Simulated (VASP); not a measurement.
# TeH6O6 (P1) in VASP: electric field gradients with r2SCAN

Aim: the electric field gradients of TeH6O6 with r2SCAN.

All numbers are computed with VASP 6.6.1; they aren't measurements. Logs are shortened: lines on timing, memory, paths and dates and some standing lists are left out, and cuts for length are marked.

## (1) The cell of the first run

The typed cell holds 13 atoms: a = 5.455 Å, b = 5.530 Å, c = 5.727 Å, α = 116.17°, β = 116.41°, γ = 91.15°.

## (2) Electric field gradients, r2SCAN

POSCAR

```
TeH6O6
1.0
    5.4548230000      0.0000000000      0.0000000000
   -0.1114100000      5.5286640000      0.0000000000
   -2.5472900000     -2.5778550000      4.4338890000
Te H O
1 6 6
Direct
    0.9922960000      0.9957780000      0.9993750000
    0.3992860000      0.2232140000      0.0062330000
    0.8122130000      0.7814050000      0.4576820000
    0.7664300000      0.3806820000      0.9736740000
    0.5815830000      0.7505250000      0.9736290000
    0.1648900000      0.1728740000      0.5346640000
    0.2126210000      0.5998360000      0.9924810000
    0.1953560000      0.2308830000      0.9287410000
    0.7288540000      0.7578720000      0.5702630000
    0.7304260000      0.2324590000      0.0162290000
    0.7871990000      0.7586950000      0.0636820000
    0.2436280000      0.2237020000      0.4320220000
    0.2575040000      0.7643610000      0.9765120000
```

INCAR.step1

```
  ALGO = Normal
  EDIFF = 1E-4
  ENCUT = 520
  GGA = PE
  ISMEAR = -1
  LASPH = True
  LCHARG = False
  LREAL = False
  LWAVE = True
  NBANDS = 36
  NELM = 100
  PREC = Accurate
  SIGMA = 0.02
```

INCAR.step2

```
  ALGO = Normal
  EDIFF = 1E-8
  ENCUT = 520
  ISIF = 2
  ISMEAR = -1
  ISTART = 1
  LASPH = True
  LCHARG = False
  LEFG = True
  LMIXTAU = True
  LREAL = False
  LWAVE = False
  METAGGA = R2SCAN
  NBANDS = 36
  NELM = 100
  PREC = Accurate
  SIGMA = 0.02
```

KPOINTS

```
k-points
0
Gamma
  5 4 5
```

Potentials or basis: VASP PAW PBE potentials, release 64 (Te, H, O).

Run with:

```console
cat potpaw_PBE.64/Te/POTCAR potpaw_PBE.64/H/POTCAR potpaw_PBE.64/O/POTCAR > POTCAR
cp INCAR.step1 INCAR
mpirun -np 1 vasp_std > vasp.out
cp INCAR.step2 INCAR
mpirun -np 1 vasp_std > vasp.out
```

OUTCAR:

```text
EDIFF = 1E-8
   ENCUT = 520
   ISIF = 2
   ISMEAR = -1
   ISTART = 1
   LASPH = True
   LREAL = False
   METAGGA = R2SCAN
   NELM = 100
   PREC = Accurate

 ion  position               nearest neighbor table
   1  0.992  0.996  0.999-  12 1.94   9 1.94  11 1.96  13 1.96  10 1.96   8 1.97
   2  0.399  0.223  0.006-   8 1.01
   3  0.812  0.781  0.458-   9 0.99
   4  0.766  0.381  0.974-  10 0.99
   5  0.582  0.751  0.974-  11 0.99
   6  0.165  0.173  0.535-  12 0.99
   7  0.213  0.600  0.992-  13 0.99
   8  0.195  0.231  0.929-   2 1.01   1 1.97
   9  0.729  0.758  0.570-   3 0.99   1 1.94
  10  0.730  0.232  0.016-   4 0.99   1 1.96
  11  0.787  0.759  0.064-   5 0.99   1 1.96
  12  0.244  0.224  0.432-   6 0.99   1 1.94
  13  0.258  0.764  0.977-   7 0.99   1 1.96

  LATTYP: Found a triclinic cell.
 ALAT       =    12.5371341296
 B/A-ratio  =     0.6257667662
 C/A-ratio  =     0.4567672041
 COS(alpha) =     0.0016312031
 COS(beta)  =     0.2642493567
 COS(gamma) =     0.9352092706

  Lattice vectors:

 A1 = (  -8.4737660000,   8.1065190000,  -4.4338890000)
 A2 = (  -5.5662330000,   5.5286640000,   0.0000000000)
 A3 = (   2.5472900000,   2.5778550000,  -4.4338890000)

Analysis of symmetry for initial positions (statically):
=====================================================================
 Subroutine PRICEL returns:
 Original cell was already a primitive cell.

 Routine SETGRP: Setting up the symmetry group for a
 triclinic supercell.

 Subroutine GETGRP returns: Found  1 space group operations
 (whereof  1 operations were pure point group operations)
 out of a pool of  2 trial point group operations.

The static configuration has the point symmetry C_1 .

Analysis of symmetry for dynamics (positions and initial velocities):
=====================================================================
 Subroutine PRICEL returns:
 Original cell was already a primitive cell.

 Routine SETGRP: Setting up the symmetry group for a
 triclinic supercell.

 Subroutine GETGRP returns: Found  1 space group operations
 (whereof  1 operations were pure point group operations)
 out of a pool of  2 trial point group operations.

The dynamic configuration has the point symmetry C_1 .

 Subroutine INISYM returns: Found  1 space group operations
 (whereof  1 operations are pure point group operations),
 and found     1 'primitive' translations

----------------------------------------------------------------------------------------

                                     Primitive cell

  volume of cell :     133.7167

  direct lattice vectors                    reciprocal lattice vectors
     5.454823000  0.000000000  0.000000000     0.183324005  0.003694225  0.107468315
    -0.111410000  5.528664000  0.000000000     0.000000000  0.180875524  0.105160701
    -2.547290000 -2.577855000  4.433889000     0.000000000  0.000000000  0.225535642

  length of vectors
     5.454823000  5.529786417  5.726551703     0.212534178  0.209224110  0.225535642

  position of ions in fractional coordinates (direct lattice)
     0.992296000  0.995778000  0.999375000
     0.399286000  0.223214000  0.006233000
     0.812213000  0.781405000  0.457682000
     0.766430000  0.380682000  0.973674000
     0.581583000  0.750525000  0.973629000
     0.164890000  0.172874000  0.534664000
     0.212621000  0.599836000  0.992481000
     0.195356000  0.230883000  0.928741000
     0.728854000  0.757872000  0.570263000
     0.730426000  0.232459000  0.016229000
     0.787199000  0.758695000  0.063682000
     0.243628000  0.223702000  0.432022000
     0.257504000  0.764361000  0.976512000

  ion indices of the primitive-cell ions
   primitive index   ion index
                 1           1
                 2           2
                 3           3
                 4           4
                 5           5
                 6           6
                 7           7
                 8           8
                 9           9
                10          10
                11          11
                12          12
[... 65 lines left out ...]
   ISTART =      1    job   : 0-new  1-cont  2-samecut
   ICHARG =      0    charge: 1-file 2-atom 10-const
   ISPIN  =      1    spin polarized calculation?
   LNONCOLLINEAR =      F non collinear calculations
   LSORBIT =      F    spin-orbit coupling
   LASPH  =      T    aspherical Exc in radial PAW
   ENCUT  =  520.0 eV  38.22 Ry    6.18 a.u.  10.14 10.28 10.65*2*pi/ulx,y,z
   NELM   =    100;   NELMIN=  2; NELMDL=  0     # of ELM steps
   EDIFF  = 0.1E-07   stopping-criterion for ELM
   LREAL  =      F    real-space projection
   EDIFFG = 0.1E-06   stopping-criterion for IOM
   NSW    =      0    number of steps for IOM
   IBRION =     -1    ionic relax: 0-MD 1-quasi-New 2-CG
   NFREE  =      0    steps in history (QN), initial steepest desc. (CG)
   ISIF   =      2    stress and relaxation
   ISYM   =      2    0-nonsym 1-usesym 2-fastsym
   POTIM  = 0.5000    time-step for ionic-motion
   TEBEG  =    0.0;   TEEND  =   0.0 temperature during run
   PSTRESS=    0.0 pullay stress
   NELECT =      48.0000    total number of electrons
   NUPDOWN=      -1.0000    fix difference up-down
   EMIN   =  10.00;   EMAX   =-10.00  energy-range for DOS
   EFERMI =   0.00;   METHOD = LEGACY
   ISMEAR =    -1;   SIGMA  =   0.02  broadening in eV -4-tet -1-fermi 0-gaus
   EFERMI_NEDOS =   21; number of points for ismear=-14 and -15
   IALGO  =     38    algorithm
   IMIX   =      4    mixing-type and parameters
     AMIX     =   0.40;   BMIX     =  1.00
     AMIX_MAG =   1.60;   BMIX_MAG =  1.00
  volume/ion in A,a.u.               =      10.29        69.41
  Fermi-wavevector in a.u.,A,eV,Ry     =   1.163483  2.198664 18.418105  1.353693
  Thomas-Fermi vector in A             =   2.300032
   LORBIT       =      0    0 simple, 1 ext, 2 COOP (PROOUT), +10 PAW based schemes
   METAGGA = R2SCAN    functional components
   LHFCALC =     F    Hartree Fock is set to
   AEXX    =    0.0000 exact exchange contribution
   IVDW    =     0    specifies the selected vdW correction
   LEPSILON=     F    determine dielectric tensor
   LRPA    =     F    only Hartree local field effects (RPA)
 non-spin polarized calculation
  energy-cutoff  :      520.00
  volume of cell :      133.72
 maximum number of plane-waves:      3615
 NGX is ok and might be reduce to    42
   NGX = 21   NGY = 21   NGZ = 21

 number of electron      48.0000005 magnetization

 Free energy of the ion-electron system (eV)
  ---------------------------------------------------
  ext. energy  EPLUGINS =         0.00000000
  ---------------------------------------------------
  free energy    TOTEN  =       -94.85284847 eV

  energy without entropy =      -94.85284847  energy(sigma->0) =      -94.85284847

 E-fermi :  -0.4637     XC(G=0):  -8.7879

 val. band max:       -0.8720327354   @ k =   0.0000   0.0000   0.0000
 cond. band min:       1.9442366125   @ k =   0.0000   0.0000   0.0000
 fundamental gap:      2.8162693480
 Fermi energy:        -0.4637213107

 k-point     1 :       0.0000    0.0000    0.0000
  band No.  band energies     occupation
      1     -22.0258      2.00000
      2     -20.5103      2.00000
      3     -20.2834      2.00000
      4     -20.1214      2.00000
      5     -19.5869      2.00000
      6     -19.4402      2.00000
[... 925 lines left out ...]
     35      11.7213      0.00000
     36      11.8632      0.00000

 [... further k-points ...]
[... 5 lines left out ...]
  --------------------------------------------------------------------------------------
  -------------------------------------------------------------------------------------
  Total       -4.6566730     -4.2987840     -3.6565772     -0.3749147      0.6359276      0.3257561
  in kB      -55.7956894    -51.5075067    -43.8126630     -4.4921829      7.6196070      3.9031697
  external PRESSURE =     -50.3719530 kB  Pullay stress =       0.0000000 kB

 VOLUME and BASIS-vectors are now :
 -----------------------------------------------------------------------------
  energy-cutoff  :      520.00
  volume of cell :      133.72
      direct lattice vectors                 reciprocal lattice vectors
     5.454823000  0.000000000  0.000000000     0.183324005  0.003694225  0.107468315
    -0.111410000  5.528664000  0.000000000     0.000000000  0.180875524  0.105160701
    -2.547290000 -2.577855000  4.433889000     0.000000000  0.000000000  0.225535642

 POSITION                                       TOTAL-FORCE (eV/Angst)
 -----------------------------------------------------------------------------------
      2.75616      2.92908      4.43112        -0.118253     -0.038051     -0.117712
      2.13729      1.21801      0.02764        -0.513416      0.208354     -0.265543
      3.17757      3.14029      2.02931        -0.371817     -0.211277      0.162201
      1.65810     -0.40533      4.31716        -0.159440     -0.396283      0.152050
      0.60870      1.63953      4.31696         0.177897      0.082997      0.169378
     -0.48176     -0.42252      2.37064         0.321425      0.296089     -0.215446
     -1.43515      0.75782      4.40055         0.053346      0.366737     -0.037026
     -1.32586     -1.11769      4.11793         0.158124     -0.670108      0.381412
      2.43871      2.71996      2.52848         0.541692      0.354474      0.346265
      3.91711      1.24335      0.07196         0.501181     -0.017050     -0.070597
      4.04729      4.03041      0.28236         0.186347      0.289671     -0.096772
      0.20354      0.12308      1.91554        -0.269935     -0.236604     -0.456846
     -1.16798      1.70859      4.32975        -0.507151     -0.028949      0.048636
 -----------------------------------------------------------------------------------
    total drift:                                0.000656     -0.000484      0.000264

  FREE ENERGIE OF THE ION-ELECTRON SYSTEM (eV)
  ---------------------------------------------------
  free  energy   TOTEN  =       -94.8528484712 eV

  energy  without entropy=      -94.8528484712  energy(sigma->0) =      -94.85284847

 Electric field gradients (V/A^2)
---------------------------------------------------------------------
 ion       V_xx      V_yy      V_zz      V_xy      V_xz      V_yz
---------------------------------------------------------------------
   1      55.710    39.093   -94.802    27.702     5.306    -0.987
   2      20.237    -9.899   -10.338    -8.612    14.045    -4.972
   3      12.448   -10.161    -2.287    18.827   -20.135   -11.209
   4      -9.983    27.210   -17.227    13.421    -3.574    -9.864
   5      21.543   -12.364    -9.178    -6.974    18.227    -5.022
   6       7.493    -2.722    -4.772    22.128   -16.433   -13.197
   7     -10.581    29.628   -19.047    12.935    -1.515    -3.737
   8      90.918     8.527   -99.445    49.976    35.086   -51.258
   9     -13.420  -107.717   121.137    84.439   -32.628   -12.383
  10      35.045   109.940  -144.985   -35.657   -24.737   -33.935
  11      85.029     7.843   -92.871    57.432    47.616   -44.917
  12     -38.780   -81.983   120.763    93.313   -29.663   -29.007
  13      37.004   113.451  -150.455   -36.216   -21.055    -8.235
---------------------------------------------------------------------

 Electric field gradients after diagonalization (V/A^2)
 (convention: |V_zz| > |V_xx| > |V_yy|)
----------------------------------------------------------------------
 ion       V_xx      V_yy      V_zz     asymmetry (V_yy - V_xx)/ V_zz
----------------------------------------------------------------------
   1      76.401    18.618   -95.019       0.608
   2     -16.356   -11.889    28.246       0.158
   3     -20.821   -15.897    36.718       0.134
   4     -19.411   -14.295    33.706       0.152
   5     -18.245   -13.395    31.640       0.153
   6     -20.326   -15.667    35.993       0.129
   7     -19.384   -14.351    33.735       0.149
   8     115.013    16.985  -131.998       0.743
   9     133.423    23.981  -157.404       0.695
  10     126.124    27.890  -154.014       0.638
  11     118.010    12.386  -130.396       0.810
  12     137.505    18.723  -156.229       0.760
  13     127.883    25.477  -153.360       0.668
----------------------------------------------------------------------

           NMR quadrupolar parameters

 Cq : quadrupolar parameter    Cq=e*Q*V_zz/h
 eta: asymmetry parameters     (V_yy - V_xx)/ V_zz
 Q  : nuclear electric quadrupole moment in mb (millibarn)
----------------------------------------------------------------------
 ion       Cq(MHz)       eta       Q (mb)
----------------------------------------------------------------------
   1      -0.230       0.608       1.000
   2       0.068       0.158       1.000
   3       0.089       0.134       1.000
   4       0.082       0.152       1.000
   5       0.077       0.153       1.000
   6       0.087       0.129       1.000
   7       0.082       0.149       1.000
   8      -0.319       0.743       1.000
   9      -0.381       0.695       1.000
  10      -0.372       0.638       1.000
  11      -0.315       0.810       1.000
  12      -0.378       0.760       1.000
  13      -0.371       0.668       1.000
----------------------------------------------------------------------
```

Wall time 14 min (1 thread of Intel Xeon Platinum 8488C (Sapphire Rapids), shared host); peak memory 0.42 GiB.

Results:

```yaml
Free_energy: -94.8528 eV
Pressure: -5.0 GPa
Largest_force: 0.787 eV/Å
Band_gap_on_the_k_mesh: 2.82 eV
Largest_electric_field_gradient_by_atom: Te -95.0; H +28.2, +36.7, +33.7, +31.6, +36.0 (each value once); O -132.0, -157.4, -154.0, -130.4, -156.2, -153.4 V/Å²
```

Forces in eV/Å, atoms in the order of the input:
```
Te  -0.118 -0.038 -0.118
H   -0.513  0.208 -0.266
H   -0.372 -0.211  0.162
H   -0.159 -0.396  0.152
H    0.178  0.083  0.169
H    0.321  0.296 -0.215
H    0.053  0.367 -0.037
O    0.158 -0.670  0.381
O    0.542  0.354  0.346
O    0.501 -0.017 -0.071
O    0.186  0.290 -0.097
O   -0.270 -0.237 -0.457
O   -0.507 -0.029  0.049
```

Stress tensor (GPa, compression positive):
```
-5.58 -0.45  0.39
-0.45 -5.15  0.76
 0.39  0.76 -4.38
```

Electric field gradients, principal values (V/Å²):
```
atom    least   middle  greatest (by size)
1 Te   18.618   76.401             -95.019
 2 H  -11.889  -16.356              28.246
 3 H  -15.897  -20.821              36.718
 4 H  -14.295  -19.411              33.706
 5 H  -13.395  -18.245              31.640
 6 H  -15.667  -20.326              35.993
 7 H  -14.351  -19.384              33.735
 8 O   16.985  115.013            -131.998
 9 O   23.981  133.423            -157.404
10 O   27.890  126.124            -154.014
11 O   12.386  118.010            -130.396
12 O   18.723  137.505            -156.229
13 O   25.477  127.883            -153.360
```

Caveat: the cell stands under tension; without QUAD_EFG the Cq values of the log hold for a quadrupole moment of 1 mb, not for the nuclei; the PAW data sets were made with another functional, which shifts forces and pressure a little; spin-orbit coupling is left out, which moves the levels of the heavy elements; an odd mesh through Γ misses points on the zone boundary, where band edges can lie.
